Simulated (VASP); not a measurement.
# Co2Cu2C: magnetic orders, part 2 of 5

Is Co2Cu2C a ferromagnet or an antiferromagnet at this level? The cell is invented: it takes the structure of a Materials Project entry for Mn2Co2C (space group 123 there), with some of its atoms replaced by other elements, volume scaled by an estimate. It may not be a known or stable phase.

VASP 6.6.1, plane waves and PAW; the level of theory is named at each step.

So far: Set-up; Relax in the ferromagnetic state.

## Step 2: Relax in the ferromagnetic state (continued)

Level of this step: LDA, DFT+U (Co d 3 eV, Cu d 2 eV), spin-polarised from a ferromagnetic start; plane waves and PAW (Cu, Co, C); invented cell (VASP).

From OUTCAR (step 2):

```text
ion  position               nearest neighbor table
   1  0.000  0.000  0.000-   2 2.63   2 2.63   2 2.63   2 2.63   4 2.65   3 2.65   4 2.65   4 2.65
                             4 2.65   3 2.65   3 2.65   3 2.65
   2  0.500  0.500  0.000-   5 1.89   5 1.89   1 2.63   1 2.63   1 2.63   1 2.63   4 2.65   3 2.65
                             3 2.65   3 2.65   3 2.65   4 2.65   4 2.65   4 2.65
   3  0.500  0.000  0.500-   5 1.86   5 1.86   4 2.63   4 2.63   4 2.63   4 2.63   2 2.65   1 2.65
                             2 2.65   2 2.65   1 2.65   1 2.65   1 2.65   2 2.65
   4  0.000  0.500  0.500-   5 1.86   5 1.86   3 2.63   3 2.63   3 2.63   3 2.63   1 2.65   1 2.65
                             1 2.65   2 2.65   2 2.65   1 2.65   2 2.65   2 2.65
   5  0.500  0.500  0.500-   3 1.86   4 1.86   3 1.86   4 1.86   2 1.89   2 1.89

  LATTYP: Found a simple tetragonal cell.
 ALAT       =     3.7214100000
 C/A-ratio  =     1.0173383207

 Subroutine GETGRP returns: Found 16 space group operations
 (whereof 16 operations were pure point group operations)

The static configuration has the point symmetry D_4h.

 Found     40 irreducible k-points:

   k-points           NKPTS =     40   k-points in BZ     NKDIM =     40   number of bands    NBANDS=     30

   dimension x,y,z NGX =    28 NGY =   28 NGZ =   28
   dimension x,y,z NGXF=    56 NGYF=   56 NGZF=   56

   ENCUT  =  480.0 eV  35.28 Ry    5.94 a.u.   6.65  6.65  6.76*2*pi/ulx,y,z

   NELECT =      44.0000    total number of electrons

 k-points in reciprocal lattice and weights: Automatic mesh
   0.00000000  0.00000000  0.00000000       0.005
   0.16666667  0.00000000  0.00000000       0.019
   0.33333333  0.00000000  0.00000000       0.019
   0.50000000  0.00000000  0.00000000       0.009
   0.16666667  0.16666667  0.00000000       0.019
   0.33333333  0.16666667  0.00000000       0.037
   0.50000000  0.16666667  0.00000000       0.019
   0.33333333  0.33333333  0.00000000       0.019
   0.50000000  0.33333333  0.00000000       0.019
[...]
0.50000000  0.33333333  0.50000000       0.019
   0.50000000  0.50000000  0.50000000       0.005

atom =   1  type =  1  l = 2

 onsite density matrix

spin component  1

  0.9302  0.0000 -0.0000 -0.0000  0.0000
  0.0000  0.9357 -0.0000 -0.0000  0.0000
 -0.0000 -0.0000  0.9383  0.0000 -0.0000
 -0.0000 -0.0000  0.0000  0.9357  0.0000
  0.0000  0.0000 -0.0000  0.0000  0.9350

spin component  2

  0.9376  0.0000  0.0000 -0.0000 -0.0000
  0.0000  0.9120 -0.0000  0.0000  0.0000
  0.0000 -0.0000  0.9321  0.0000 -0.0000
 -0.0000  0.0000  0.0000  0.9120  0.0000
 -0.0000  0.0000 -0.0000  0.0000  0.9334

 occupancies and eigenvectors

  o =  0.9120  v =  0.0000  0.0000  0.0000  0.0000  0.0000  0.0000  0.0060 -0.0000 -1.0000  0.0000      0.0000  0.0000  0.0000  0.0000  0.0000  0.0000  0.0000  0.0000  0.0000  0.0000
  o =  0.9120  v =  0.0000  0.0000  0.0000  0.0000  0.0000  0.0000  1.0000 -0.0000  0.0060  0.0000      0.0000  0.0000  0.0000  0.0000  0.0000  0.0000  0.0000  0.0000  0.0000  0.0000
  o =  0.9302  v =  1.0000  0.0000  0.0000  0.0000  0.0000  0.0000  0.0000  0.0000  0.0000  0.0000      0.0000  0.0000  0.0000  0.0000  0.0000  0.0000  0.0000  0.0000  0.0000  0.0000
  o =  0.9321  v =  0.0000  0.0000  0.0000  0.0000  0.0000  0.0000  0.0000  1.0000 -0.0000 -0.0000      0.0000  0.0000  0.0000  0.0000  0.0000  0.0000  0.0000  0.0000  0.0000  0.0000
  o =  0.9334  v =  0.0000  0.0000  0.0000  0.0000  0.0000  0.0000 -0.0000  0.0000  0.0000  1.0000      0.0000  0.0000  0.0000  0.0000  0.0000  0.0000  0.0000  0.0000  0.0000  0.0000
  o =  0.9350  v =  0.0000 -0.0000  0.0000 -0.0000 -1.0000  0.0000  0.0000  0.0000  0.0000  0.0000      0.0000  0.0000  0.0000  0.0000  0.0000  0.0000  0.0000  0.0000  0.0000  0.0000
  o =  0.9357  v =  0.0000 -0.8561 -0.0000  0.5168  0.0000  0.0000  0.0000  0.0000  0.0000  0.0000      0.0000  0.0000  0.0000  0.0000  0.0000  0.0000  0.0000  0.0000  0.0000  0.0000
  o =  0.9357  v =  0.0000  0.5168 -0.0000  0.8561 -0.0000  0.0000  0.0000  0.0000  0.0000  0.0000      0.0000  0.0000  0.0000  0.0000  0.0000  0.0000  0.0000  0.0000  0.0000  0.0000
  o =  0.9376  v =  0.0000  0.0000  0.0000  0.0000  0.0000  1.0000  0.0000  0.0000  0.0000  0.0000      0.0000  0.0000  0.0000  0.0000  0.0000  0.0000  0.0000  0.0000  0.0000  0.0000
  o =  0.9383  v =  0.0000 -0.0000 -1.0000 -0.0000 -0.0000  0.0000  0.0000  0.0000  0.0000  0.0000      0.0000  0.0000  0.0000  0.0000  0.0000  0.0000  0.0000  0.0000  0.0000  0.0000

atom =   2  type =  1  l = 2

 onsite density matrix

spin component  1

  0.9341  0.0000  0.0000 -0.0000  0.0000
  0.0000  0.9358 -0.0000  0.0000  0.0000
  0.0000 -0.0000  0.8754  0.0000  0.0000
 -0.0000  0.0000  0.0000  0.9358  0.0000
  0.0000  0.0000  0.0000  0.0000  0.9460

spin component  2

  0.9316  0.0000 -0.0000 -0.0000 -0.0000
  0.0000  0.9500 -0.0000 -0.0000  0.0000
 -0.0000 -0.0000  0.8924  0.0000  0.0000
 -0.0000 -0.0000  0.0000  0.9500  0.0000
 -0.0000  0.0000  0.0000  0.0000  0.9392

 occupancies and eigenvectors

  o =  0.8754  v =  0.0000  0.0000 -1.0000  0.0000  0.0000  0.0000  0.0000  0.0000  0.0000  0.0000      0.0000  0.0000  0.0000  0.0000  0.0000  0.0000  0.0000  0.0000  0.0000  0.0000
  o =  0.8924  v =  0.0000  0.0000  0.0000  0.0000  0.0000  0.0000  0.0000  1.0000 -0.0000  0.0000      0.0000  0.0000  0.0000  0.0000  0.0000  0.0000  0.0000  0.0000  0.0000  0.0000
  o =  0.9316  v =  0.0000  0.0000  0.0000  0.0000  0.0000  1.0000  0.0000  0.0000  0.0000  0.0000      0.0000  0.0000  0.0000  0.0000  0.0000  0.0000  0.0000  0.0000  0.0000  0.0000
  o =  0.9341  v =  1.0000  0.0000  0.0000  0.0000  0.0000  0.0000  0.0000  0.0000  0.0000  0.0000      0.0000  0.0000  0.0000  0.0000  0.0000  0.0000  0.0000  0.0000  0.0000  0.0000
  o =  0.9358  v =  0.0000 -0.3103 -0.0000 -0.9507  0.0000  0.0000  0.0000  0.0000  0.0000  0.0000      0.0000  0.0000  0.0000  0.0000  0.0000  0.0000  0.0000  0.0000  0.0000  0.0000
  o =  0.9358  v =  0.0000 -0.9507  0.0000  0.3103 -0.0000  0.0000  0.0000  0.0000  0.0000  0.0000      0.0000  0.0000  0.0000  0.0000  0.0000  0.0000  0.0000  0.0000  0.0000  0.0000
  o =  0.9392  v =  0.0000  0.0000  0.0000  0.0000  0.0000  0.0000 -0.0000 -0.0000  0.0000  1.0000      0.0000  0.0000  0.0000  0.0000  0.0000  0.0000  0.0000  0.0000  0.0000  0.0000
  o =  0.9460  v =  0.0000 -0.0000  0.0000  0.0000  1.0000  0.0000  0.0000  0.0000  0.0000  0.0000      0.0000  0.0000  0.0000  0.0000  0.0000  0.0000  0.0000  0.0000  0.0000  0.0000
  o =  0.9500  v =  0.0000  0.0000  0.0000  0.0000  0.0000  0.0000  0.0404 -0.0000 -0.9992  0.0000      0.0000  0.0000  0.0000  0.0000  0.0000  0.0000  0.0000  0.0000  0.0000  0.0000
[...]
o =  0.9072  v =  0.0000  0.0000 -0.8639 -0.0000  0.5036  0.0000  0.0000  0.0000  0.0000  0.0000      0.0000  0.0000  0.0000  0.0000  0.0000  0.0000  0.0000  0.0000  0.0000  0.0000
  o =  0.9147  v =  0.0000 -0.0000  0.0000 -1.0000 -0.0000  0.0000  0.0000  0.0000  0.0000  0.0000      0.0000  0.0000  0.0000  0.0000  0.0000  0.0000  0.0000  0.0000  0.0000  0.0000

atom =   4  type =  2  l = 2

 onsite density matrix

spin component  1

  0.7959 -0.0000 -0.0000 -0.0000  0.0000
 -0.0000  0.9147 -0.0000 -0.0000 -0.0000
 -0.0000 -0.0000  0.8839  0.0000  0.0400
 -0.0000 -0.0000  0.0000  0.8760  0.0000
  0.0000 -0.0000  0.0400  0.0000  0.8387

spin component  2

  0.6329 -0.0000  0.0000  0.0000 -0.0000
 -0.0000  0.2875  0.0000  0.0000 -0.0000
  0.0000  0.0000  0.8459 -0.0000  0.0444
  0.0000  0.0000 -0.0000  0.6842 -0.0000
 -0.0000 -0.0000  0.0444 -0.0000  0.8272

 occupancies and eigenvectors

  o =  0.2875  v =  0.0000  0.0000  0.0000  0.0000  0.0000  0.0000  1.0000 -0.0000 -0.0000  0.0000      0.0000  0.0000  0.0000  0.0000  0.0000  0.0000  0.0000  0.0000  0.0000  0.0000
  o =  0.6329  v =  0.0000  0.0000  0.0000  0.0000  0.0000  1.0000  0.0000  0.0000  0.0000  0.0000      0.0000  0.0000  0.0000  0.0000  0.0000  0.0000  0.0000  0.0000  0.0000  0.0000
  o =  0.6842  v =  0.0000  0.0000  0.0000  0.0000  0.0000  0.0000  0.0000  0.0000  1.0000  0.0000      0.0000  0.0000  0.0000  0.0000  0.0000  0.0000  0.0000  0.0000  0.0000  0.0000
  o =  0.7911  v =  0.0000  0.0000  0.0000  0.0000  0.0000  0.0000 -0.0000  0.6301  0.0000 -0.7765      0.0000  0.0000  0.0000  0.0000  0.0000  0.0000  0.0000  0.0000  0.0000  0.0000
  o =  0.7959  v =  1.0000  0.0000  0.0000  0.0000  0.0000  0.0000  0.0000  0.0000  0.0000  0.0000      0.0000  0.0000  0.0000  0.0000  0.0000  0.0000  0.0000  0.0000  0.0000  0.0000
  o =  0.8154  v =  0.0000 -0.0000 -0.5036  0.0000  0.8639  0.0000  0.0000  0.0000  0.0000  0.0000      0.0000  0.0000  0.0000  0.0000  0.0000  0.0000  0.0000  0.0000  0.0000  0.0000
  o =  0.8760  v =  0.0000  0.0000 -0.0000 -1.0000  0.0000  0.0000  0.0000  0.0000  0.0000  0.0000      0.0000  0.0000  0.0000  0.0000  0.0000  0.0000  0.0000  0.0000  0.0000  0.0000
  o =  0.8820  v =  0.0000  0.0000  0.0000  0.0000  0.0000  0.0000  0.0000 -0.7765 -0.0000 -0.6301      0.0000  0.0000  0.0000  0.0000  0.0000  0.0000  0.0000  0.0000  0.0000  0.0000
  o =  0.9072  v =  0.0000  0.0000 -0.8639  0.0000 -0.5036  0.0000  0.0000  0.0000  0.0000  0.0000      0.0000  0.0000  0.0000  0.0000  0.0000  0.0000  0.0000  0.0000  0.0000  0.0000
  o =  0.9147  v =  0.0000 -1.0000 -0.0000 -0.0000 -0.0000  0.0000  0.0000  0.0000  0.0000  0.0000      0.0000  0.0000  0.0000  0.0000  0.0000  0.0000  0.0000  0.0000  0.0000  0.0000

 average (electrostatic) potential at core
       1 -62.1767       2 -63.1017       3 -79.0663       4 -79.0663       5 -50.6147

 E-fermi :   8.8270

 spin component 1
 k-point     1 :       0.0000    0.0000    0.0000
  band No.  band energies     occupation
    ...
     20       7.0549      1.00000
     21       7.2214      1.00000
     22       7.2214      1.00000
     23       7.5132      1.00000
     24       7.9356      1.00000
     25      12.3849      0.00000
     26      14.3856      0.00000
     27      14.8956      0.00000
     28      14.8956      0.00000
     29      15.3827      0.00000
    ...

 k-point     2 :       0.1667    0.0000    0.0000
  band No.  band energies     occupation
    ...
     20       7.2174      1.00000
     21       7.3572      1.00000
     22       7.4128      1.00000
     23       7.6171      1.00000
     24       8.3717      1.00000
     25      12.5854      0.00000
     26      13.7051      0.00000
     27      14.5334      0.00000
     28      15.1668      0.00000
     29      15.8357      0.00000
    ...

 k-point     3 :       0.3333    0.0000    0.0000
  band No.  band energies     occupation
    ...
     19       6.9377      1.00000
     20       6.9689      1.00000
     21       7.1909      1.00000
     22       7.2100      1.00000
     23       8.6160      1.00000
     24       9.2049      0.00000
     25      12.5449      0.00000
     26      13.3169      0.00000
     27      14.6125      0.00000
     28      15.6450      0.00000
    ...

 k-point     4 :       0.5000    0.0000    0.0000
  band No.  band energies     occupation
    ...
     18       6.4289      1.00000
     19       6.8239      1.00000
     20       6.9351      1.00000
     21       7.0450      1.00000
     22       7.2065      1.00000
     23       9.1295      0.00000
     24       9.6193      0.00000
     25      12.3855      0.00000
     26      13.4107      0.00000
     27      14.4904      0.00000
    ...

 k-point     5 :       0.1667    0.1667    0.0000
  band No.  band energies     occupation
    ...
     20       7.1282      1.00000
     21       7.1558      1.00000
     22       7.2984      1.00000
     23       8.0828      1.00000
     24       8.7228      0.99839
     25      12.7865      0.00000
     26      13.4601      0.00000
     27      14.3070      0.00000
     28      14.7397      0.00000
     29      17.1121      0.00000
    ...

 k-point     6 :       0.3333    0.1667    0.0000
  band No.  band energies     occupation
    ...
     18       6.7721      1.00000
     19       6.8831      1.00000
     20       6.9090      1.00000
     21       7.0824      1.00000
     22       7.2101      1.00000
     23       8.9784      0.00001
     24       9.0725      0.00000
     25      12.7191      0.00000
     26      13.0403      0.00000
     27      14.5274      0.00000
    ...

  Total        0.0448390      0.0448390      0.0984550      0.0000000      0.0000000     -0.0000000
  in kB        1.4489543      1.4489543      3.1815313      0.0000000      0.0000000     -0.0000000
  external PRESSURE =       2.0264800 kB  Pullay stress =       0.0000000 kB

  energy-cutoff  :      480.00
  volume of cell :       49.58
      direct lattice vectors                 reciprocal lattice vectors
     3.592743680  0.000000000  0.000000000     0.278338810 -0.000000000 -0.000000000
    -0.000000000  3.592743680 -0.000000000     0.000000000  0.278338810  0.000000000
     0.000000000  0.000000000  3.841134164    -0.000000000  0.000000000  0.260339774

 POSITION                                       TOTAL-FORCE (eV/Angst)
 -----------------------------------------------------------------------------------
      0.00000      0.00000      0.00000        -0.000000      0.000000      0.000000
      1.79637      1.79637      0.00000         0.000000      0.000000      0.000000
      1.79637      0.00000      1.92057        -0.000000      0.000000      0.000000
      0.00000      1.79637      1.92057         0.000000      0.000000      0.000000
      1.79637      1.79637      1.92057        -0.000000      0.000000      0.000000
 -----------------------------------------------------------------------------------
    total drift:                                0.000000      0.000000      0.000000

  FREE ENERGIE OF THE ION-ELECTRON SYSTEM (eV)
  ---------------------------------------------------
  free  energy   TOTEN  =       -28.3271336217 eV

  energy  without entropy=      -28.3247221401  energy(sigma->0) =      -28.32592788

 reached required accuracy - stopping structural energy minimisation

 total charge
# of ion       s       p       d       tot
------------------------------------------
    1        0.423   0.345   9.282  10.049
    2        0.447   0.528   9.268  10.242
    3        0.479   0.681   7.549   8.708
    4        0.479   0.681   7.549   8.708
    5        0.902   1.597   0.000   2.498
--------------------------------------------------
tot          2.729   3.831  33.647  40.207

 magnetization (x)
# of ion       s       p       d       tot
------------------------------------------
    1       -0.023  -0.016   0.048   0.009
    2        0.010  -0.006  -0.036  -0.033
    3       -0.005  -0.010   1.032   1.017
    4       -0.005  -0.010   1.032   1.017
    5       -0.004  -0.039   0.000  -0.043
--------------------------------------------------
tot         -0.026  -0.082   2.076   1.968

[... 6 further parts left out ...]
```

CONTCAR:

```
Co2Cu2C
   1.00000000000000
     3.5927436799787951    0.0000000000000000    0.0000000000000000
    -0.0000000000000000    3.5927436799787951   -0.0000000000000000
     0.0000000000000000    0.0000000000000000    3.8411341636950715
  Cu              Co              C
     2     2     1
Direct
     0.0000000000000000    0.0000000000000000    0.0000000000000000
     0.5000000000000000    0.5000000000000000    0.0000000000000000
     0.5000000000000000    0.0000000000000000    0.5000000000000000
     0.0000000000000000    0.5000000000000000    0.5000000000000000
     0.5000000000000000    0.5000000000000000    0.5000000000000000
```

The magnetic state follows from one typed start and may not be the lowest. The k-mesh is coarse for a metal. A U on the itinerant d states of such a compound is hard to justify; it moves the bands at the Fermi level and favours large moments. The run keeps the 16 symmetry operations of its start, so it cannot find a distortion of lower symmetry.

Step by step:

| step | energy less that of the first step (eV) | largest force (eV/Å) | pressure (GPa) | volume (Å³) |
| --- | --- | --- | --- | --- |
| 1 | 0.0000 | 0.0000 | -10.04 | 52.43 |
| 2 | -0.1451 | 0.0000 | 4.68 | 48.53 |
| 3 | -0.1498 | 0.0000 | 2.23 | 49.08 |
| 4 | -0.1708 | 0.0000 | 1.80 | 49.30 |
| 5 | -0.1711 | 0.0000 | 1.08 | 49.36 |
| 6 | -0.1712 | 0.0000 | 1.13 | 49.34 |
| 7 | -0.1718 | 0.0000 | -0.35 | 49.74 |
| 8 | -0.1721 | 0.0000 | 0.20 | 49.58 |

| conventional cell, symmetrised | before | after | change |
| --- | --- | --- | --- |
| a (Å) | 3.721 | 3.593 | -3.5 % |
| b (Å) | 3.721 | 3.593 | -3.5 % |
| c (Å) | 3.786 | 3.841 | +1.5 % |
| volume (Å³/atom) | 10.49 | 9.92 | -5.4 % |

The relaxed structure:

```cif
data_structure
_symmetry_space_group_name_H-M 'P 1'
_symmetry_Int_Tables_number 1
_cell_length_a 3.5927
_cell_length_b 3.5927
_cell_length_c 3.8411
_cell_angle_alpha 90.000
_cell_angle_beta 90.000
_cell_angle_gamma 90.000
_cell_volume 49.58
loop_
_atom_site_label
_atom_site_type_symbol
_atom_site_fract_x
_atom_site_fract_y
_atom_site_fract_z
_atom_site_occupancy
Cu1 Cu 0.00000 0.00000 0.00000 1
Cu2 Cu 0.50000 0.50000 0.00000 1
Co3 Co 0.50000 0.00000 0.50000 1
Co4 Co 0.00000 0.50000 0.50000 1
C5 C 0.50000 0.50000 0.50000 1
```

This step gave:

```yaml
electronic_cycles: 71
electrons: 44
free_energy_toten: -28.33 eV
energy_at_zero_smearing: -28.33 eV
fermi_energy: 8.827 eV
moment_of_the_cell_from_the_last_line_of_the_log: 1.922 μB
metallic: yes
```

Spin moment in the PAW sphere by atom:

| atom | spin moment in the PAW sphere (μB) |
| --- | --- |
| Cu1 | 0.01 |
| Cu2 | -0.03 |
| Co3 | 1.02 |
| Co4 | 1.02 |
| C5 | -0.04 |

The run ended after 8 ionic steps, 0.172 eV below its first step, once forces and stress met EDIFFG = -0.02.

Measured cost of this study's runs, whether or not they are used above (VASP, Co2Cu2C, 5 atoms, cutoff 480 eV), all on 1 MPI rank of AMD EPYC 7R43 (Zen 3), shared host:

| run | level | k-mesh | runs | wall time |
| --- | --- | --- | --- | --- |
| cell relaxation | LDA+U, spin-polarised | 6×6×6 | 1 | 7.7 min |
| SCF | LDA+U, spin-polarised | 5×5×5 | 5 | 59 s to 3.5 min each |
| SCF | LDA+U | 5×5×5 | 1 | 33 s |

(Continued in part 3 of 5.)

[Lines on the potential files, build, host, timing and source positions are cut from VASP's logs without a mark.]

[Logs are printed without paths, hosts, clocks, repeated set-up lines and the standing remarks that a program may print on its own settings, such as how far it seeks lower states.]

[Hosts, paths, dates, database ids (printed as entryN), source tags and the programs' standing remarks are cut or masked in the printed files.]

[Runs that stopped without an error message from VASP are left out.]

[In band tables of VASP the shares of atoms and orbitals are scaled to a sum of 1 inside the atoms' spheres.]
